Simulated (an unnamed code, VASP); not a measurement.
**One calculation of MnCo, two programs**

```xyz
2
Lattice="2.8536 0.0000 0.0000 0.0000 2.8536 0.0000 0.0000 0.0000 2.8536" Properties=species:S:1:pos:R:3 pbc="T T T"
Mn    0.0000    0.0000    0.0000
Co    1.4268    1.4268    1.4268
```

Alike in both runs: task single point; functional PBE; k mesh 13 × 13 × 13; occupations fermi-dirac, width 0.1 eV; non-collinear spin.

|  | VASP | unnamed code |
| --- | --- | --- |
| version | VASP 6.6.1 | unnamed code |
| potentials or method | VASP PAW PBE potentials, release 64 (Mn_pv, Co), cutoff 520 eV | all-electron LAPW, scalar-relativistic |

VASP gave:

```
net moment per atom (μB)                                      : 2.02
size of the moment on the site where the two differ most (μB) : 2.83
```

**Question.** What did the unnamed code give for the same quantities?

**Answer.** net moment per atom (μB): 2.02; size of the moment on the site where the two differ most (μB): 2.65.

Site moments also hang on the region over which each program counts them. The unnamed code ran all-electron here, so the differences hold the error of VASP's frozen core and of both bases.

Run times:

- unnamed code: 110 s of wall time on 2 threads of an Arm Neoverse V2, started by `dft run input.yaml --threads 2 --pin off --max-ram 4096MiB --backend cpu --events-out ev --progress --plain --runs-dir out`.

Each run was timed once on a host shared with other jobs, which can slow it. A time includes anything else that the run computed. The unnamed code was a development build. These times show the scale of the cost.
